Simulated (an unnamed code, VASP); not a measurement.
**Cross-check of HfO2 between VASP and the unnamed code**

Wanted: the spread between two codes on one cell, functional and k mesh. The cell is taken from a series of runs on this material, whose earlier steps may have relaxed, scaled, displaced or heated it; both programs get it as it stands.

Program: the unnamed code. Level of theory: plane waves, with VASP 6.6.1 beside it; PBEsol. Results are calculated unless marked as measured.

### Step 1. Set-up

The structure is cubic, space group Fm-3m (No. 225). Conventional cell: a = 4.942 Å, b = 4.942 Å, c = 4.942 Å, α = 90.00°, β = 90.00°, γ = 90.00°. O has 4 Hf at 2.14 Å nearest. Nearest to Hf lie 8 O at 2.14 Å. Farther neighbours and most contacts between anions are not listed.

### Step 2. The unnamed code: single point, PBEsol, pair 1

The unnamed code runs on its PAW soft_1 files.

With cell and atoms fixed, the geometry can't cause a difference; cores, projectors, grids and the points listed under the comparison can.

Input file input.yaml:

```yaml
crystal:
  lattice:
    - [0.0, 2.4707654223, 2.4707654223]
    - [2.4707654223, 0.0, 2.4707654223]
    - [2.4707654223, 2.4707654223, 0.0]
  atoms:
    - { symbol: O, position: [0.25, 0.25, 0.25] }
    - { symbol: O, position: [0.75, 0.75, 0.75] }
    - { symbol: Hf, position: [0.0, 0.0, 0.0] }
kpoints:
  mp_grid: { grid: [8, 8, 8] }
hamiltonian:
  xc: pbesol
  pseudopotentials: { kind: paw, paw: { folder: soft_1 }, xc_functional: pbe }
scf:
  occupations: { method: fixed }
output:
  forces: true
  stress: true
  eigenvalues: true
```

Started as:

```sh
$ dft run input.yaml --threads 4 --pin off --max-ram 10240MiB --backend cpu --events-out ev --progress --plain --runs-dir out
```

Numbers of over 12 decimals in the logs are rounded to 6 here.

Log:

```text
Engine: dft, x86_64-unknown-linux-gnu
Pseudopotentials: kind: paw
Pseudopotential: O, paw, valence charge 6, recommended cutoff 420 eV (normal), soft_1/O.paw
Pseudopotential: Hf, paw, valence charge 26, recommended cutoff 420 eV (normal), soft_1/Hf.paw
Functional definition: PBEsol
  exchange = pbesol_x
  correlation = pbesol_c
Crystal: 3 atoms, lattice volume = 30.166 Å³
Basis set: ecut = 420 eV, 609 PW (Γ), exchange–correlation on 48×48×48 points (8 copies of the dense FFT grid, shifted against one another)
Bands: 23, of which v1, the nominal top of the filled ones, is band 19 counted from 1 (18 counted from 0)
Symmetry: 48 space group operations
Space group: Fm-3m (ITA 225), of the structure as read, at distance tolerance 3.1e-5 Å
k-points: 29 of 512
Non-local potential: O, projectors of the file, l = 0: 2, l = 1: 2, l = 2: 1
Non-local potential: Hf, projectors of the file, l = 0: 3, l = 1: 2, l = 2: 2, l = 3: 3
PAW form: soft (Blöchl's): semilocal exchange-correlation on the pseudo side does not see the compensation charge
PAW frozen core: O, regenerated for the run's functional, and the local potential with it (the file was generated under x = pbe(κ = 0.804, μ = 0.219515), c = pbe(β = 0.066725))
PAW frozen core: Hf, regenerated for the run's functional, and the local potential with it (the file was generated under x = pbe(κ = 0.804, μ = 0.219515), c = pbe(β = 0.066725))
PAW one-centre angular grid: O, 110 points (default); XC on 64 Gauss nodes
PAW one-centre angular grid: Hf, 590 points (default); XC on 64 Gauss nodes
Initial density: superposition of atomic densities (chi_scale 0.1, normalization cell, long waves kept (reshape's long-wave potential 0.00 eV rms))
Initial wavefunctions: pseudopotential atomic-orbital guess
Functional: x = pbesol(κ = 0.804, μ = 0.123457), c = pbesol(β = 0.046)
SCF iter   1: F=—  HF=-16726.351691 eV  |F-HF|=—  |Δ(HF+E_count)|=         —  Δρ=9.12e-2  dr2=1.90e0  ethr=3.10e-3  ⟨swp⟩=4.1  Hψ=2255  notcnv=0  defer=51
preconditioner: auto → none  [insulator: Δε(μ)=3.281 eV  Ē_g=19.624 eV  n_scr=14 (ndim 8)  ℏωp=40.6 eV  f_vac=0.000  ε∞_Penn≈5.3]
SCF iter   2: F=—  HF=-16725.805822 eV  |F-HF|=—  |Δ(HF+E_count)|=   5.46e-1  Δρ=3.44e-2  dr2=2.79e-1  ethr=3.10e-3  ⟨swp⟩=2.2  Hψ=1561  notcnv=0  defer=48
SCF iter   3: F=—  HF=-16725.762909 eV  |F-HF|=—  |Δ(HF+E_count)|=   4.29e-2  Δρ=2.57e-2  dr2=1.10e-1  ethr=7.35e-4  ⟨swp⟩=2.1  Hψ=1169  notcnv=0  defer=58
SCF iter   4: F=—  HF=-16725.741273 eV  |F-HF|=—  |Δ(HF+E_count)|=   2.16e-2  Δρ=5.67e-3  dr2=4.82e-3  ethr=2.88e-4  ⟨swp⟩=2.3  Hψ=1305  notcnv=0  defer=58
SCF iter   5: F=—  HF=-16725.744033 eV  |F-HF|=—  |Δ(HF+E_count)|=   2.76e-3  Δρ=2.70e-3  dr2=7.26e-4  ethr=1.27e-5  ⟨swp⟩=2.1  Hψ=1408  notcnv=0  defer=58
SCF iter   6: F=—  HF=-16725.744380 eV  |F-HF|=—  |Δ(HF+E_count)|=   3.46e-4  Δρ=1.99e-4  dr2=3.58e-6  ethr=1.91e-6  ⟨swp⟩=2.1  Hψ=1107  notcnv=0  defer=57
SCF iter   7: F=—  HF=-16725.744350 eV  |F-HF|=—  |Δ(HF+E_count)|=   2.91e-5  Δρ=1.29e-5  dr2=2.99e-8  ethr=2.63e-10  ⟨swp⟩=8.0  Hψ=4670  notcnv=0
SCF iter   8: F=-16725.744350 eV  HF=-16725.744350 eV  |F-HF|=2.33e-10  |Δ(HF+E_count)|=   5.84e-9  Δρ=1.74e-6  dr2=4.46e-10  ethr=7.88e-11  ⟨swp⟩=3.2  Hψ=2838  notcnv=0
SCF 1 converged in 8 iterations: F = -16725.744350 eV  dr2 = 4.46e-10
  greatest PAW one-centre occupation: 0.999 electrons in one spin orbital (limit 2), on the Hf atom at site 2 (counted from 0), in its partial waves of l = 3
SCF converged after 8 iterations
Free energy (F): -16725.744350 eV
Harris-Foulkes:  -16725.744350 eV  (|F-HF|=2.33e-10)
Internal energy: -16725.744350 eV  (E = F + TS)
E sigma→0 (E₀):  -16725.744350 eV
Fermi energy:    16.210988 eV
--- Per-component energies (eV) ---
  E_band       = 63.700671
  E_kinetic    = 748.868757
  E_local      = -6753.404526  (includes V_loc(G=0)·N_el)
  E_nonlocal   = 177.774363
  E_hartree    = 3242.366837
  E_xc         = -407.757794
  E_vxc        = -438.557861  (∫ρ·V_xc dr)
  E_paw        = -7894.745698  (= ΣΔE_a)
  E_vpaw       = -155.714782  (= ΣTr[D̂ρ^β])
  E_aug_tail   = 0.001660  (compensation charges beyond the density's cutoff)
  E_ewald      = -5840.169580
  E_core_change = 1.321632  (= ΣΔE_core)
  E_smearing   = -0.000000  (= −TS)
  E_closure    = -0.000000  (closes the sum)
  Σ components = -16725.744350   (vs F -16725.744350, Δ=0.00e0)
--- Forces (eV/Å), atoms counted from 1 ---
  atom   1  O      0.00000000     0.00000000     0.00000000
  atom   2  O      0.00000000     0.00000000     0.00000000
  atom   3  Hf    -0.00000000     0.00000000    -0.00000000
  max |Σ_I F_I| component: 2.31e-18 eV/Å
--- Stress (GPa, compression-positive) ---
       18.659158       0.000000       0.000000
        0.000000      18.659158      -0.000000
       -0.000000      -0.000000      18.659158
  P = ⅓ Tr σ = 18.6592 GPa (186.592 kbar)
--- Band table (eV; the first three rows and the last of 29) ---
  k-point 0: bands = [... 15 lower, 10.2376, 15.5420, 15.5420, 15.5420, 20.1298, 20.1298, 22.3886, 27.5984]
  k-point 1: bands = [... 15 lower, 10.7559, 15.0688, 15.2130, 15.2130, 20.4789, 20.4789, 22.9922, 26.7488]
  k-point 2: bands = [... 15 lower, 11.9057, 14.1148, 14.6404, 14.6404, 20.9899, 20.9899, 23.5438, 26.1559]
  k-point 28: bands = [... 15 lower, 13.4101, 13.4101, 14.6021, 15.9734, 21.1971, 21.6128, 23.9125, 23.9125]
```

It took 0.66 s on 4 threads of AMD EPYC 7B13 (Zen 3), shared host; peak memory 0.35 GiB.

The run ends at a pressure of 18.66 GPa.

### Step 3. VASP: single point, PBEsol, pair 1

The same cell, functional and mesh now go to VASP, with its own data sets.

Lines of VASP's logs that name or quote its potential files are left out.

Input file INCAR:

```
SYSTEM = HfO2
PREC = Accurate
ENCUT = 600
EDIFF = 1E-06
NELM = 120
ISMEAR = 0
SIGMA = 0.01
LREAL = .FALSE.
ALGO = Normal
GGA = PS
NBANDS = 17
LASPH = .TRUE.
LORBIT = 11
LWAVE = .FALSE.
LCHARG = .FALSE.
ISIF = 2
GGA_COMPAT = .FALSE.
EFERMI = MIDGAP
```

Input file POSCAR:

```
HfO2
1.0
    0.0000000000      2.4707654223      2.4707654223
    2.4707654223      0.0000000000      2.4707654223
    2.4707654223      2.4707654223      0.0000000000
O Hf
2 1
Direct
    0.2500000000      0.2500000000      0.2500000000
    0.7500000000      0.7500000000      0.7500000000
    0.0000000000      0.0000000000      0.0000000000
```

Input file KPOINTS:

```
Automatic mesh
0
Gamma
8 8 8
0 0 0
```

The projector-augmented-wave data sets are O and Hf_pv (PBE family, release 64).

Started as:

```sh
$ mpirun -np 1 vasp_std
```

Log:

```text
[banner, memory and clock lines left out]
running    1 mpi-ranks, on    1 nodes
 distrk:  each k-point on    1 cores,    1 groups
 distr:  one band on    1 cores,    1 groups

 POSCAR found type information on POSCAR O Hf
 POSCAR found :  2 types and       3 ions
|                                                                             |
|               ----> ADVICE to this user running VASP <----                  |
|                                                                             |
|     You enforced a specific xc type in the INCAR file but a different       |
|     [... a line on the potential file left out ...]
|     I HOPE YOU KNOW WHAT YOU ARE DOING!                                     |
|                                                                             |

 LDA part: xc-table for (Slater+PW92), standard interpolation
 POSCAR, INCAR and KPOINTS ok, starting setup
 FFT: planning ... GRIDC
 FFT: planning ... GRID_SOFT
 FFT: planning ... GRID
 WAVECAR not read
 entering main loop
       N       E                     dE             d eps       ncg     rms          rms(c)
DAV:   1     0.103302245335E+03    0.10330E+03   -0.13869E+04   986   0.144E+03
DAV:   2    -0.325652973174E+02   -0.13587E+03   -0.13246E+03  1244   0.322E+02
DAV:   3    -0.367075792915E+02   -0.41423E+01   -0.41298E+01  1201   0.508E+01
DAV:   4    -0.367293005917E+02   -0.21721E-01   -0.21717E-01  1274   0.394E+00
DAV:   5    -0.367294356248E+02   -0.13503E-03   -0.13503E-03  1175   0.285E-01    0.580E+01
DAV:   6    -0.317155226217E+02    0.50139E+01   -0.19558E+01  1008   0.329E+01    0.475E+01
DAV:   7    -0.316132155685E+02    0.10231E+00   -0.62462E-01  1129   0.693E+00    0.299E+01
DAV:   8    -0.315883693842E+02    0.24846E-01   -0.14562E-01  1019   0.382E+00    0.703E+00
DAV:   9    -0.315775517001E+02    0.10818E-01   -0.35872E-02  1060   0.163E+00    0.239E+00
DAV:  10    -0.315773670443E+02    0.18466E-03   -0.26477E-03  1128   0.415E-01    0.825E-02
DAV:  11    -0.315773675144E+02   -0.47007E-06   -0.13702E-04  1176   0.102E-01    0.131E-01
DAV:  12    -0.315773702367E+02   -0.27223E-05   -0.18904E-05  1083   0.328E-02    0.320E-02
DAV:  13    -0.315773706212E+02   -0.38451E-06   -0.69657E-07   890   0.747E-03
   1 F= -.31577371E+02 E0= -.31577371E+02  d E =0.000000E+00
```

OUTCAR, selected parts (step 3):

```text
ion  position               nearest neighbor table
   1  0.250  0.250  0.250-   3 2.14   3 2.14   3 2.14   3 2.14
   2  0.750  0.750  0.750-   3 2.14   3 2.14   3 2.14   3 2.14
   3  0.000  0.000  0.000-   1 2.14   2 2.14   2 2.14   2 2.14   2 2.14   1 2.14   1 2.14   1 2.14

  LATTYP: Found a face centered cubic cell.
 ALAT       =     4.9415308446

 Subroutine GETGRP returns: Found 48 space group operations
 (whereof 48 operations were pure point group operations)

The static configuration has the point symmetry O_h .

 Found     29 irreducible k-points:

   k-points           NKPTS =     29   k-points in BZ     NKDIM =     29   number of bands    NBANDS=     17

   dimension x,y,z NGX =    28 NGY =   28 NGZ =   28
   dimension x,y,z NGXF=    56 NGYF=   56 NGZF=   56

   ENCUT  =  600.0 eV  44.10 Ry    6.64 a.u.   6.98  6.98  6.98*2*pi/ulx,y,z

   NELECT =      22.0000    total number of electrons

 k-points in reciprocal lattice and weights: Automatic mesh
   0.00000000  0.00000000  0.00000000       0.002
   0.12500000  0.00000000  0.00000000       0.016
   0.25000000  0.00000000  0.00000000       0.016
   0.37500000  0.00000000  0.00000000       0.016
   0.50000000  0.00000000  0.00000000       0.008
   0.12500000  0.12500000  0.00000000       0.012
   0.25000000  0.12500000  0.00000000       0.047
   0.37500000  0.12500000  0.00000000       0.047
   0.50000000  0.12500000  0.00000000       0.047
[...]
-0.37500000  0.50000000  0.12500000       0.023
  -0.25000000  0.50000000  0.25000000       0.012

 average (electrostatic) potential at core
       1 -68.9831       2 -68.9831       3 -35.9994

 E-fermi :   6.7456

 k-point     1 :       0.0000    0.0000    0.0000
  band No.  band energies     occupation
    ...
      7      -1.0868      2.00000
      8      -1.0868      2.00000
      9       4.1557      2.00000
     10       4.1557      2.00000
     11       4.1557      2.00000
     12       8.7587      0.00000
     13       8.7587      0.00000
     14      11.0719      0.00000
     15      16.2317      0.00000
     16      16.2317      0.00000
    ...

 k-point     2 :       0.1250    0.0000    0.0000
  band No.  band energies     occupation
    ...
      7      -0.9199      2.00000
      8      -0.5985      2.00000
      9       3.6861      2.00000
     10       3.8303      2.00000
     11       3.8303      2.00000
     12       9.1094      0.00000
     13       9.1094      0.00000
     14      11.6776      0.00000
     15      15.3815      0.00000
     16      15.9053      0.00000
    ...

 k-point     3 :       0.2500    0.0000    0.0000
  band No.  band energies     occupation
    ...
      7      -0.5115      2.00000
      8       0.5146      2.00000
      9       2.7485      2.00000
     10       3.2625      2.00000
     11       3.2625      2.00000
     12       9.6246      0.00000
     13       9.6246      0.00000
     14      12.2118      0.00000
     15      14.8030      0.00000
     16      15.3472      0.00000
    ...

  Total        2.6420553      2.6420553      2.6420553     -0.0000000      0.0000000      0.0000000
  in kB      140.3227048    140.3227048    140.3227048     -0.0000000      0.0000000      0.0000000
  external PRESSURE =     140.3227048 kB  Pullay stress =       0.0000000 kB

  energy-cutoff  :      600.00
  volume of cell :       30.17
      direct lattice vectors                 reciprocal lattice vectors
     0.000000000  2.470765422  2.470765422    -0.202366439  0.202366439  0.202366439
     2.470765422  0.000000000  2.470765422     0.202366439 -0.202366439  0.202366439
     2.470765422  2.470765422  0.000000000     0.202366439  0.202366439 -0.202366439

 POSITION                                       TOTAL-FORCE (eV/Angst)
 -----------------------------------------------------------------------------------
      1.23538      1.23538      1.23538         0.000000     -0.000000     -0.000000
      3.70615      3.70615      3.70615        -0.000000      0.000000     -0.000000
      0.00000      0.00000      0.00000         0.000000      0.000000      0.000000
 -----------------------------------------------------------------------------------
    total drift:                                0.000000      0.000000      0.000000

  FREE ENERGIE OF THE ION-ELECTRON SYSTEM (eV)
  ---------------------------------------------------
  free  energy   TOTEN  =       -31.5773706212 eV

  energy  without entropy=      -31.5773706212  energy(sigma->0) =      -31.57737062

 total charge
# of ion       s       p       d       tot
------------------------------------------
    1        1.557   3.582   0.000   5.139
    2        1.557   3.582   0.000   5.139
    3        0.318   6.685   1.515   8.518
--------------------------------------------------
tot          3.432  13.850   1.515  18.796

[... 3 further parts left out ...]
```

Harder data sets than Hf_pv exist (the GW ones), and pressures, volumes and forces can shift noticeably with them.

### Step 4. Differences

Known differences besides the potentials themselves: fixed occupations in the unnamed code, narrow Gaussian smearing in VASP; the data sets hold 38 valence electrons in the unnamed code (on its PAW soft_1 files) and 22 in VASP; the cutoff is 420 eV in the unnamed code and 600 eV in VASP; the unnamed code makes its cores anew for this functional, VASP keeps those of its PBE data sets. Total energies have different zeros and are not compared.

The two programs side by side:

```tsv
quantity	unnamed code	VASP	difference
pressure (GPa)	18.66	14.03	+4.63
gap on the k mesh (eV)	3.826	3.869	-0.043
```

A gap on the mesh is an upper bound, since the band edges may lie between its points; neither run holds spin-orbit coupling, which can move the band edges of a compound of Hf.

### Step 5. Other set-ups

Further runs change the set-up of one program: the unnamed code's method, potentials or start, or VASP's data sets, cutoff or form of LDA. The table gives the unnamed code less VASP for each quantity, since a change that brings one quantity closer may part another.

```tsv
run	pressure (GPa)	gap on the k mesh (eV)
as above	4.6	-0.043
VASP with the data sets O and Hf_sv	3.2	-0.057
```

### Step 6. The unnamed code: single point, PBEsol, pair 2

A single point takes one fixed geometry, so differences don't come from the geometry; what else differs is listed under the comparison. The cell compared in this pair holds 29.52 Å³, against 30.17 Å³ for the pair before.

The cell is taken from a series of runs on this material, whose earlier steps may have relaxed, scaled, displaced or heated it; both programs get it as it stands.

input.yaml, the sections that differ from step 2:

```yaml
crystal:
  lattice:
    - [0.0, 2.4531164953, 2.4531164953]
    - [2.4531164953, 0.0, 2.4531164953]
    - [2.4531164953, 2.4531164953, 0.0]
  atoms:
    - { symbol: O, position: [0.25, 0.25, 0.25] }
    - { symbol: O, position: [0.75, 0.75, 0.75] }
    - { symbol: Hf, position: [0.0, 0.0, 0.0] }
# kpoints, hamiltonian, scf, output: as in step 2
```

Started as:

```sh
$ dft run input.yaml --threads 4 --pin off --max-ram 10240MiB --backend cpu --events-out ev --progress --plain --runs-dir out
```

Log:

```text
[...]
Crystal: 3 atoms, lattice volume = 29.525 Å³
Basis set: ecut = 420 eV, 561 PW (Γ), exchange–correlation on 48×48×48 points (8 copies of the dense FFT grid, shifted against one another)
Bands: 23, of which v1, the nominal top of the filled ones, is band 19 counted from 1 (18 counted from 0)
Symmetry: 48 space group operations
[...]
k-points: 29 of 512
[...]
--- Band table (eV; the first three rows and the last of 29) ---
  k-point 0: bands = [... 15 lower, 10.5334, 15.9804, 15.9804, 15.9804, 20.6136, 20.6136, 23.0012, 28.3297]
  k-point 1: bands = [... 15 lower, 11.0774, 15.5052, 15.6394, 15.6394, 20.9789, 20.9789, 23.6001, 27.4392]
  k-point 2: bands = [... 15 lower, 12.2726, 14.5454, 15.0550, 15.0550, 21.5119, 21.5119, 24.1171, 26.8381]
  k-point 28: bands = [... 15 lower, 13.8103, 13.8103, 15.0080, 16.4166, 21.7218, 22.1551, 24.5553, 24.5553]
[key lines of the parts left out:]
SCF converged after 8 iterations
Free energy (F): -16725.654645 eV
Fermi energy:    16.659566 eV
P = ⅓ Tr σ = 26.2989 GPa (262.989 kbar)
```

The job ended after 0.68 s (4 threads of AMD EPYC 7B13 (Zen 3), shared host; peak memory 0.34 GiB).

The run ends at a pressure of 26.30 GPa.

### Step 7. VASP: single point, PBEsol, pair 2

The same cell, functional and mesh now go to VASP, with its own data sets.

INCAR is that of step 3.

Input file POSCAR:

```
HfO2
1.0
    0.0000000000      2.4531164953      2.4531164953
    2.4531164953      0.0000000000      2.4531164953
    2.4531164953      2.4531164953      0.0000000000
O Hf
2 1
Direct
    0.2500000000      0.2500000000      0.2500000000
    0.7500000000      0.7500000000      0.7500000000
    0.0000000000      0.0000000000      0.0000000000
```

KPOINTS is that of step 3.

Started as:

```sh
$ mpirun -np 1 vasp_std
```

Log:

```text
[banner, memory and clock lines left out]
running    1 mpi-ranks, on    1 nodes
[...]
[... a notice as in an earlier step ...]

 LDA part: xc-table for (Slater+PW92), standard interpolation
 POSCAR, INCAR and KPOINTS ok, starting setup
[...]
entering main loop
       N       E                     dE             d eps       ncg     rms          rms(c)
DAV:   1     0.103855697236E+03    0.10386E+03   -0.14093E+04   986   0.145E+03
DAV:   2    -0.327702354238E+02   -0.13663E+03   -0.13167E+03  1330   0.321E+02
DAV:   3    -0.366175967107E+02   -0.38474E+01   -0.38371E+01  1099   0.489E+01
DAV:   4    -0.366378483561E+02   -0.20252E-01   -0.20249E-01  1308   0.393E+00
[...]
DAV:  11    -0.315046160917E+02   -0.77423E-06   -0.12852E-04  1229   0.996E-02    0.129E-01
DAV:  12    -0.315046183217E+02   -0.22300E-05   -0.17151E-05  1091   0.315E-02    0.293E-02
DAV:  13    -0.315046186648E+02   -0.34310E-06   -0.67053E-07   872   0.734E-03
   1 F= -.31504619E+02 E0= -.31504619E+02  d E =0.000000E+00
```

Parts of OUTCAR (step 7):

```text
  Total        3.9577959      3.9577959      3.9577959      0.0000000      0.0000000     -0.0000000
  in kB      214.7728934    214.7728934    214.7728934      0.0000000      0.0000000     -0.0000000
  external PRESSURE =     214.7728934 kB  Pullay stress =       0.0000000 kB

 POSITION                                       TOTAL-FORCE (eV/Angst)
 -----------------------------------------------------------------------------------
      1.22656      1.22656      1.22656         0.000000      0.000000      0.000000
      3.67967      3.67967      3.67967        -0.000000     -0.000000     -0.000000
      0.00000      0.00000      0.00000         0.000000     -0.000000      0.000000
 -----------------------------------------------------------------------------------
    total drift:                                0.000000      0.000000      0.000000

  FREE ENERGIE OF THE ION-ELECTRON SYSTEM (eV)
  ---------------------------------------------------
  free  energy   TOTEN  =       -31.5046186648 eV

  energy  without entropy=      -31.5046186648  energy(sigma->0) =      -31.50461866

[... 1 part as in an earlier step ...]

[... 2 further parts left out ...]
[key lines of the parts left out:]
E-fermi :   6.9711
```

The run ends at a pressure of 21.48 GPa.

### Step 8. Differences

What differs besides the data sets and the points named for the pairs above, as far as they apply: the data sets hold 38 valence electrons in the unnamed code (on its PAW soft_1 files) and 22 in VASP. Total energies have different zeros and are not compared.

Both answers:

```tsv
quantity	unnamed code	VASP	difference
pressure (GPa)	26.30	21.48	+4.82
gap on the k mesh (eV)	3.873	3.924	-0.051
```

A gap on the mesh is an upper bound, since the band edges may lie between its points; neither run holds spin-orbit coupling, which can move the band edges of a compound of Hf.

[end of part 1 of 2]

[Lines on the potential files, build, host, timing and source positions are cut from VASP's logs without a mark.]

[Logs are printed without paths, hosts, clocks, repeated set-up lines and the standing remarks that a program may print on its own settings, such as how far it seeks lower states.]

[Hosts, paths, dates, database ids (printed as entryN), source tags and the programs' standing remarks are cut or masked in the printed files.]

[VASP runs that did not converge can be left out without a line of their own.]
